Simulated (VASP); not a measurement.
# YSb (Fm-3m) in VASP: settings compared

Aim: see how the results for YSb move with the level of theory and the settings. Levels: PBE, r2SCAN. Tasks: band structure.

Everything below comes from runs of VASP 6.6.1. Logs are shortened: lines on timing, memory, paths and dates and some standing lists are left out, and cuts for length are marked.

## (1) The crystal as given

Symmetry: Fm-3m, No. 225, cubic system. The conventional cell has a = 6.190 Å, b = 6.190 Å, c = 6.190 Å, α = 90.00°, β = 90.00°, γ = 90.00°. Sb (site symmetry m-3m) has 6 Y at 3.10 Å as nearest neighbours. Y (site symmetry m-3m) is surrounded by 6 Sb at 3.10 Å.

## (2) Band structure, PBE

INCAR

```
  ALGO = Normal
  EDIFF = 1E-6
  ENCUT = 520
  GGA = PE
  ISIF = 2
  ISMEAR = -1
  LASPH = True
  LCHARG = False
  LMAXMIX = 4
  LREAL = False
  LWAVE = False
  NBANDS = 15
  NELM = 100
  PREC = Accurate
  SIGMA = 0.05
```

KPOINTS

```
k-points
0
Gamma
  8 8 8
```

POSCAR

```
YSb
1.0
    0.0000000000      3.0950000000      3.0950000000
    3.0950000000      0.0000000000      3.0950000000
    3.0950000000      3.0950000000      0.0000000000
Sb Y
1 1
Direct
    0.0000000000      0.0000000000      0.0000000000
    0.5000000000      0.5000000000      0.5000000000
```

KPOINTS_OPT

```
path GXWKGLUWLK,UX
15
line-mode
reciprocal
 0.0000000000  0.0000000000  0.0000000000  G
 0.5000000000  0.0000000000  0.5000000000  X

 0.5000000000  0.0000000000  0.5000000000  X
 0.5000000000  0.2500000000  0.7500000000  W

 0.5000000000  0.2500000000  0.7500000000  W
 0.3750000000  0.3750000000  0.7500000000  K

 0.3750000000  0.3750000000  0.7500000000  K
 0.0000000000  0.0000000000  0.0000000000  G

 0.0000000000  0.0000000000  0.0000000000  G
 0.5000000000  0.5000000000  0.5000000000  L

 0.5000000000  0.5000000000  0.5000000000  L
 0.6250000000  0.2500000000  0.6250000000  U

 0.6250000000  0.2500000000  0.6250000000  U
 0.5000000000  0.2500000000  0.7500000000  W

 0.5000000000  0.2500000000  0.7500000000  W
 0.5000000000  0.5000000000  0.5000000000  L

 0.5000000000  0.5000000000  0.5000000000  L
 0.3750000000  0.3750000000  0.7500000000  K

 0.6250000000  0.2500000000  0.6250000000  U
 0.5000000000  0.0000000000  0.5000000000  X
```

Potentials or basis: VASP PAW PBE potentials, release 54 (Sb, Y_sv).

Run with:

```sh
$ cat potpaw_PBE.54/Sb/POTCAR potpaw_PBE.54/Y_sv/POTCAR > POTCAR
$ mpirun -np 1 vasp_std > vasp.out
```

OUTCAR:

```text
EDIFF = 1E-6
   ENCUT = 520
   GGA = PE
   ISIF = 2
   ISMEAR = -1
   LASPH = True
   LREAL = False
   NELM = 100
   PREC = Accurate

 ion  position               nearest neighbor table
   1  0.000  0.000  0.000-   2 3.10   2 3.10   2 3.10   2 3.10   2 3.10   2 3.10
   2  0.500  0.500  0.500-   1 3.10   1 3.10   1 3.10   1 3.10   1 3.10   1 3.10

  LATTYP: Found a face centered cubic cell.
 ALAT       =     6.1900000000

  Lattice vectors:

 A1 = (   0.0000000000,   3.0950000000,   3.0950000000)
 A2 = (   3.0950000000,   0.0000000000,   3.0950000000)
 A3 = (   3.0950000000,   3.0950000000,   0.0000000000)

Analysis of symmetry for initial positions (statically):
=====================================================================
 Subroutine PRICEL returns:
 Original cell was already a primitive cell.

 Routine SETGRP: Setting up the symmetry group for a
 face centered cubic supercell.

 Subroutine GETGRP returns: Found 48 space group operations
 (whereof 48 operations were pure point group operations)
 out of a pool of 48 trial point group operations.

The static configuration has the point symmetry O_h .

Analysis of symmetry for dynamics (positions and initial velocities):
=====================================================================
 Subroutine PRICEL returns:
 Original cell was already a primitive cell.

 Routine SETGRP: Setting up the symmetry group for a
 face centered cubic supercell.

 Subroutine GETGRP returns: Found 48 space group operations
 (whereof 48 operations were pure point group operations)
 out of a pool of 48 trial point group operations.

The dynamic configuration has the point symmetry O_h .

 Subroutine INISYM returns: Found 48 space group operations
 (whereof 48 operations are pure point group operations),
 and found     1 'primitive' translations

----------------------------------------------------------------------------------------

                                     Primitive cell

  volume of cell :      59.2942

  direct lattice vectors                    reciprocal lattice vectors
     0.000000000  3.095000000  3.095000000    -0.161550889  0.161550889  0.161550889
     3.095000000  0.000000000  3.095000000     0.161550889 -0.161550889  0.161550889
     3.095000000  3.095000000  0.000000000     0.161550889  0.161550889 -0.161550889

  length of vectors
     4.376990976  4.376990976  4.376990976     0.279814347  0.279814347  0.279814347

  position of ions in fractional coordinates (direct lattice)
     0.000000000  0.000000000  0.000000000
     0.500000000  0.500000000  0.500000000

  ion indices of the primitive-cell ions
   primitive index   ion index
                 1           1
                 2           2

----------------------------------------------------------------------------------------

 KPOINTS: k-points

Automatic generation of k-mesh.
 Grid dimensions read from file:
 generate k-points for:    8    8    8

 Generating k-lattice:

  Cartesian coordinates                     Fractional coordinates (reciprocal lattice)
    -0.020193861  0.020193861  0.020193861     0.125000000  0.000000000  0.000000000
     0.020193861 -0.020193861  0.020193861     0.000000000  0.125000000  0.000000000
     0.020193861  0.020193861 -0.020193861     0.000000000  0.000000000  0.125000000

  Length of vectors
     0.034976793  0.034976793  0.034976793

  Shift w.r.t. Gamma in fractional coordinates (k-lattice)
     0.000000000  0.000000000  0.000000000

 Subroutine IBZKPT returns following result:
 ===========================================

 Found     29 irreducible k-points:

 Following reciprocal coordinates:
            Coordinates               Weight
  0.000000  0.000000  0.000000      1.000000
  0.125000  0.000000  0.000000      8.000000
  0.250000  0.000000  0.000000      8.000000
  0.375000  0.000000  0.000000      8.000000
  0.500000  0.000000  0.000000      4.000000
  0.125000  0.125000  0.000000      6.000000
[... 16 lines left out ...]
  0.500000  0.250000  0.125000     48.000000
[... 45 lines left out ...]
 cond. band min:       5.3156502894   @ k =   0.2500   0.2500   0.0000
 fundamental gap:      0.2105246727
 Fermi energy:         5.1186284387

 k-point     1 :       0.0000    0.0000    0.0000
  band No.  band energies     occupation
      1     -37.7789      2.00000
      2     -17.7368      2.00000
      3     -17.7368      2.00000
      4     -17.7368      2.00000
      5      -4.7082      2.00000
      6       5.8679      0.00000
      7       5.8679      0.00000
      8       5.8679      0.00000
      9       6.2221      0.00000
     10       6.2221      0.00000
     11       6.2221      0.00000
     12       6.8096      0.00000
     13       6.8096      0.00000
     14       9.0683      0.00000
     15      11.6692      0.00000

 k-point     2 :       0.1250    0.0000    0.0000
  band No.  band energies     occupation
      1     -37.7782      2.00000
      2     -17.7517      2.00000
      3     -17.7375      2.00000
      4     -17.7375      2.00000
      5      -4.5460      2.00000
      6       4.4883      1.99999
      7       4.9803      1.88159
      8       4.9803      1.88159
      9       6.4732      0.00000
     10       6.4732      0.00000
     11       6.6992      0.00000
     12       7.8706      0.00000
     13       7.8706      0.00000
     14      10.0393      0.00000
     15      12.1170      0.00000

 k-point     3 :       0.2500    0.0000    0.0000
  band No.  band energies     occupation
      1     -37.7765      2.00000
      2     -17.7873      2.00000
      3     -17.7391      2.00000
      4     -17.7391      2.00000
      5      -4.1031      2.00000
      6       2.8147      2.00000
      7       4.0942      2.00000
      8       4.0942      2.00000
      9       6.9552      0.00000
     10       6.9635      0.00000
     11       6.9635      0.00000
     12       9.4519      0.00000
     13       9.4519      0.00000
     14      10.9499      0.00000
     15      12.8370      0.00000
[... 343 lines left out ...]
 k-point    23 :       0.5000    0.2500    0.1250
  band No.  band energies     occupation
      1     -37.7737      2.00000
      2     -17.8113      2.00000
      3     -17.7664      2.00000
      4     -17.7476      2.00000
      5      -3.4682      2.00000
      6       1.7641      2.00000
      7       3.2253      2.00000
      8       3.5733      2.00000
      9       6.8427      0.00000
     10       8.0230      0.00000
     11       8.1635      0.00000
     12       8.9322      0.00000
     13       9.8397      0.00000
     14      11.4663      0.00000
     15      12.3743      0.00000

 k-point    24 :      -0.3750    0.2500    0.1250
  band No.  band energies     occupation
      1     -37.7731      2.00000
      2     -17.8200      2.00000
      3     -17.7674      2.00000
      4     -17.7506      2.00000
      5      -3.2893      2.00000
      6       1.5174      2.00000
      7       3.0090      2.00000
      8       3.4487      2.00000
      9       7.4610      0.00000
     10       7.5106      0.00000
     11       8.2851      0.00000
     12       9.5460      0.00000
     13       9.7052      0.00000
     14      10.7685      0.00000
     15      13.1678      0.00000

 [... further k-points ...]
[... 5 lines left out ...]
  --------------------------------------------------------------------------------------
  -------------------------------------------------------------------------------------
  Total        0.1726970      0.1726970      0.1726970      0.0000000      0.0000000     -0.0000000
  in kB        4.6664149      4.6664149      4.6664149      0.0000000      0.0000000     -0.0000000
  external PRESSURE =       4.6664149 kB  Pullay stress =       0.0000000 kB

 VOLUME and BASIS-vectors are now :
 -----------------------------------------------------------------------------
  energy-cutoff  :      520.00
  volume of cell :       59.29
      direct lattice vectors                 reciprocal lattice vectors
     0.000000000  3.095000000  3.095000000    -0.161550889  0.161550889  0.161550889
     3.095000000  0.000000000  3.095000000     0.161550889 -0.161550889  0.161550889
     3.095000000  3.095000000  0.000000000     0.161550889  0.161550889 -0.161550889

 POSITION                                       TOTAL-FORCE (eV/Angst)
 -----------------------------------------------------------------------------------
      0.00000      0.00000      0.00000        -0.000000      0.000000      0.000000
      3.09500      3.09500      3.09500         0.000000     -0.000000     -0.000000
 -----------------------------------------------------------------------------------
    total drift:                                0.000000      0.000000      0.000000

  FREE ENERGIE OF THE ION-ELECTRON SYSTEM (eV)
  ---------------------------------------------------
  free  energy   TOTEN  =       -12.9166055281 eV

  energy  without entropy=      -12.9140674549  energy(sigma->0) =      -12.91533649
```

Wall time 2.7 min (1 thread of AMD EPYC 7R43 (Zen 3), shared host); peak memory 0.19 GiB.

What came out:

* Free energy: -12.9166 eV
* Pressure: 0.5 GPa
* Band gap along the path: none (metal or under the smearing width)

Levels at the corners of the path, in eV from the Fermi level:
| point | band 5 | band 6 | band 7 | band 8 | band 9 | band 10 | band 11 | band 12 |
| --- | --- | --- | --- | --- | --- | --- | --- | --- |
| Γ | -9.83 | 0.75 | 0.75 | 0.75 | 1.10 | 1.10 | 1.10 | 1.69 |
| X | -8.66 | -2.88 | -0.73 | -0.73 | -0.43 | 2.51 | 2.89 | 3.56 |
| X | -8.66 | -2.88 | -0.73 | -0.73 | -0.43 | 2.51 | 2.89 | 3.56 |
| W | -8.45 | -2.40 | -2.40 | -2.22 | 2.34 | 2.34 | 2.76 | 3.56 |
| W | -8.45 | -2.40 | -2.40 | -2.22 | 2.34 | 2.34 | 2.76 | 3.56 |
| K | -8.48 | -2.66 | -2.65 | -1.32 | 1.05 | 3.13 | 3.50 | 3.57 |
| K | -8.48 | -2.66 | -2.65 | -1.32 | 1.05 | 3.13 | 3.50 | 3.57 |
| Γ | -9.83 | 0.75 | 0.75 | 0.75 | 1.10 | 1.10 | 1.10 | 1.69 |
| Γ | -9.83 | 0.75 | 0.75 | 0.75 | 1.10 | 1.10 | 1.10 | 1.69 |
| L | -8.37 | -4.18 | -1.77 | -1.77 | 2.90 | 2.90 | 3.15 | 3.37 |
| L | -8.37 | -4.18 | -1.77 | -1.77 | 2.90 | 2.90 | 3.15 | 3.37 |
| U | -8.48 | -2.66 | -2.65 | -1.32 | 1.05 | 3.13 | 3.50 | 3.57 |
| U | -8.48 | -2.66 | -2.65 | -1.32 | 1.05 | 3.13 | 3.50 | 3.57 |
| W | -8.45 | -2.40 | -2.40 | -2.22 | 2.34 | 2.34 | 2.76 | 3.56 |
| W | -8.45 | -2.40 | -2.40 | -2.22 | 2.34 | 2.34 | 2.76 | 3.56 |
| L | -8.37 | -4.18 | -1.77 | -1.77 | 2.90 | 2.90 | 3.15 | 3.37 |
| L | -8.37 | -4.18 | -1.77 | -1.77 | 2.90 | 2.90 | 3.15 | 3.37 |
| K | -8.48 | -2.66 | -2.65 | -1.32 | 1.05 | 3.13 | 3.50 | 3.57 |
| U | -8.48 | -2.66 | -2.65 | -1.32 | 1.05 | 3.13 | 3.50 | 3.57 |
| X | -8.66 | -2.88 | -0.73 | -0.73 | -0.43 | 2.51 | 2.89 | 3.56 |

Caveat: spin-orbit coupling is left out, which moves the levels of the heavy elements.

## (3) Band structure, PBE

POSCAR is that of step 2.

INCAR.step1

```
SYSTEM = YSb
PREC = Accurate
ENCUT = 500
EDIFF = 1E-7
ISMEAR = -1
SIGMA = 0.05
LREAL = .FALSE.
LASPH = .TRUE.
NELM = 60
ALGO = Fast
ISIF = 2
LWAVE = .FALSE.
LCHARG = .TRUE.
LMAXMIX = 4
GGA = PE
```

KPOINTS.step1

```
Automatic mesh
0
G
  8 8 8
  0 0 0
```

INCAR.step2

```
SYSTEM = YSb
PREC = Accurate
ENCUT = 500
EDIFF = 1E-7
ISMEAR = 0
SIGMA = 0.05
LREAL = .FALSE.
LASPH = .TRUE.
NELM = 60
ALGO = Fast
ISIF = 2
LWAVE = .FALSE.
LCHARG = .FALSE.
LMAXMIX = 4
GGA = PE
ICHARG = 11
```

KPOINTS.step2

```
path GXWKGLUWLK,UX
10
line-mode
reciprocal
 0.0000000000  0.0000000000  0.0000000000  G
 0.5000000000  0.0000000000  0.5000000000  X

 0.5000000000  0.0000000000  0.5000000000  X
 0.5000000000  0.2500000000  0.7500000000  W

 0.5000000000  0.2500000000  0.7500000000  W
 0.3750000000  0.3750000000  0.7500000000  K

 0.3750000000  0.3750000000  0.7500000000  K
 0.0000000000  0.0000000000  0.0000000000  G

 0.0000000000  0.0000000000  0.0000000000  G
 0.5000000000  0.5000000000  0.5000000000  L

 0.5000000000  0.5000000000  0.5000000000  L
 0.6250000000  0.2500000000  0.6250000000  U

 0.6250000000  0.2500000000  0.6250000000  U
 0.5000000000  0.2500000000  0.7500000000  W

 0.5000000000  0.2500000000  0.7500000000  W
 0.5000000000  0.5000000000  0.5000000000  L

 0.5000000000  0.5000000000  0.5000000000  L
 0.3750000000  0.3750000000  0.7500000000  K

 0.6250000000  0.2500000000  0.6250000000  U
 0.5000000000  0.0000000000  0.5000000000  X
```

Potentials or basis: VASP PAW PBE potentials, release 54 (Sb, Y_sv).

Run with:

```sh
$ cat potpaw_PBE.54/Sb/POTCAR potpaw_PBE.54/Y_sv/POTCAR > POTCAR
$ cp INCAR.step1 INCAR
$ cp KPOINTS.step1 KPOINTS
$ mpirun -np 1 vasp_std > vasp.out
$ cp INCAR.step2 INCAR
$ cp KPOINTS.step2 KPOINTS
$ mpirun -np 1 vasp_std > vasp.out
```

It took 2.2 min on 1 thread of AMD EPYC 7R43 (Zen 3), shared host; peak memory 0.21 GiB.

The run converged. Its results:

```yaml
Band_gap_along_the_path: none (metal or under the smearing width)
```

Levels at the corners of the path, in eV from the Fermi level:
```
point  band 4  band 5  band 6  band 7  band 8  band 9  band 10  band 11  band 12
    Γ  -22.86   -9.83    0.75    0.75    0.75    1.10     1.10     1.10     1.69
    X  -22.89   -8.66   -2.88   -0.73   -0.73   -0.43     2.51     2.90     3.56
    X  -22.89   -8.66   -2.88   -0.73   -0.73   -0.43     2.51     2.90     3.56
    W  -22.89   -8.45   -2.40   -2.40   -2.22    2.34     2.34     2.76     3.56
    W  -22.89   -8.45   -2.40   -2.40   -2.22    2.34     2.34     2.76     3.56
    K  -22.88   -8.48   -2.66   -2.65   -1.32    1.05     3.13     3.50     3.57
    K  -22.88   -8.48   -2.66   -2.65   -1.32    1.05     3.13     3.50     3.57
    Γ  -22.86   -9.83    0.75    0.75    0.75    1.10     1.10     1.10     1.69
    Γ  -22.86   -9.83    0.75    0.75    0.75    1.10     1.10     1.10     1.69
    L  -22.86   -8.37   -4.18   -1.77   -1.77    2.90     2.90     3.15     3.37
    L  -22.86   -8.37   -4.18   -1.77   -1.77    2.90     2.90     3.15     3.37
    U  -22.88   -8.48   -2.66   -2.65   -1.32    1.05     3.13     3.50     3.57
    U  -22.88   -8.48   -2.66   -2.65   -1.32    1.05     3.13     3.50     3.60
    W  -22.89   -8.45   -2.40   -2.40   -2.22    2.34     2.34     2.76     3.56
    W  -22.89   -8.45   -2.40   -2.40   -2.22    2.34     2.34     2.76     3.56
    L  -22.86   -8.37   -4.18   -1.77   -1.77    2.90     2.90     3.15     3.37
    L  -22.86   -8.37   -4.18   -1.77   -1.77    2.90     2.90     3.15     3.37
    K  -22.88   -8.48   -2.66   -2.65   -1.32    1.05     3.13     3.50     3.57
    U  -22.88   -8.48   -2.66   -2.65   -1.32    1.05     3.13     3.50     3.57
    X  -22.89   -8.66   -2.88   -0.73   -0.73   -0.43     2.51     2.90     3.56
```

Caveat: the log is that of the step along the path at fixed density, whose energy, stress, charges and moments have no meaning; spin-orbit coupling is left out, which moves the levels of the heavy elements.

## (4) Band structure, r2SCAN

INCAR

```
PREC     = Accurate       # precision mode
ENCUT    = 520            # plane-wave cutoff, eV
EDIFF    = 1E-7           # SCF threshold, eV
ISMEAR   = -1             # smearing method
SIGMA    = 0.05           # smearing width, eV
LREAL    = False          # projectors in reciprocal space
LASPH    = True           # aspherical terms in the spheres
NELM     = 80             # most SCF steps
ALGO     = Normal         # electronic algorithm
ISIF     = 2              # what is computed and relaxed
LWAVE    = False          # write WAVECAR
LCHARG   = False          # write CHGCAR
LMAXMIX  = 4              # l up to which the mixer works
METAGGA  = R2SCAN         # meta-GGA
LMIXTAU  = True         
NBANDS   = 15             # bands
```

KPOINTS

```
regular mesh
0
Gamma
  8 8 8
```

POSCAR is that of step 3.

Changes to KPOINTS_OPT since step 2:

```diff
@@ -1,3 +1,3 @@
 path GXWKGLUWLK,UX
-15
+20
 line-mode
```

Potentials or basis: VASP PAW PBE potentials, release 64 (Sb, Y_sv).

Run with:

```sh
$ cat potpaw_PBE.64/Sb/POTCAR potpaw_PBE.64/Y_sv/POTCAR > POTCAR
$ mpirun -np 1 vasp_std > vasp.out
```

Run time: 4.3 min. Hardware: 1 thread of Intel Xeon 6975P-C (Granite Rapids), shared host; peak memory 0.24 GiB.

The run converged. Its results:

* Free energy: -48.7915 eV
* Pressure: 0.7 GPa
* Band gap along the path: none (metal or under the smearing width)

Levels at the corners of the path, in eV from the Fermi level:
| point | band 6 | band 7 | band 8 | band 9 | band 10 | band 11 |
| --- | --- | --- | --- | --- | --- | --- |
| Γ | 0.68 | 0.68 | 0.68 | 1.36 | 1.36 | 1.36 |
| X | -3.07 | -0.86 | -0.86 | -0.21 | 2.71 | 3.34 |
| X | -3.07 | -0.86 | -0.86 | -0.21 | 2.71 | 3.34 |
| W | -2.53 | -2.53 | -2.34 | 2.63 | 2.63 | 3.07 |
| W | -2.53 | -2.53 | -2.34 | 2.63 | 2.63 | 3.07 |
| K | -2.82 | -2.76 | -1.45 | 1.32 | 3.51 | 3.83 |
| K | -2.82 | -2.76 | -1.45 | 1.32 | 3.51 | 3.83 |
| Γ | 0.68 | 0.68 | 0.68 | 1.36 | 1.36 | 1.36 |
| Γ | 0.68 | 0.68 | 0.68 | 1.36 | 1.36 | 1.36 |
| L | -4.32 | -1.89 | -1.89 | 3.25 | 3.25 | 3.56 |
| L | -4.32 | -1.89 | -1.89 | 3.25 | 3.25 | 3.56 |
| U | -2.82 | -2.76 | -1.45 | 1.32 | 3.51 | 3.83 |
| U | -2.82 | -2.76 | -1.45 | 1.32 | 3.51 | 3.83 |
| W | -2.53 | -2.53 | -2.34 | 2.63 | 2.63 | 3.07 |
| W | -2.53 | -2.53 | -2.34 | 2.63 | 2.63 | 3.07 |
| L | -4.32 | -1.89 | -1.89 | 3.25 | 3.25 | 3.56 |
| L | -4.32 | -1.89 | -1.89 | 3.25 | 3.25 | 3.56 |
| K | -2.82 | -2.76 | -1.45 | 1.32 | 3.51 | 3.83 |
| U | -2.82 | -2.76 | -1.45 | 1.32 | 3.51 | 3.83 |
| X | -3.07 | -0.86 | -0.86 | -0.21 | 2.71 | 3.34 |

Caveat: the PAW data sets were made with another functional, which shifts forces and pressure a little; spin-orbit coupling is left out, which moves the levels of the heavy elements.

## (5) The runs side by side

```csv
level,potentials or basis,cutoff (eV),pressure (GPa)
PBE,"VASP PAW PBE potentials, release 54 (Sb, Y_sv)",520,0.5
PBE,"VASP PAW PBE potentials, release 54 (Sb, Y_sv)",500,-
r2SCAN,"VASP PAW PBE potentials, release 64 (Sb, Y_sv)",520,0.7
```

Alike in all rows: task band structure; no spin polarisation; cell as given; k mesh 8 × 8 × 8; smearing fermi-dirac 0.05 eV.

Caveats: spin-orbit coupling is left out, which moves the levels of the heavy elements; the PAW data sets were made with another functional, which shifts forces and pressure a little (some runs).

Absolute energies hang on the potentials; compare differences alone.
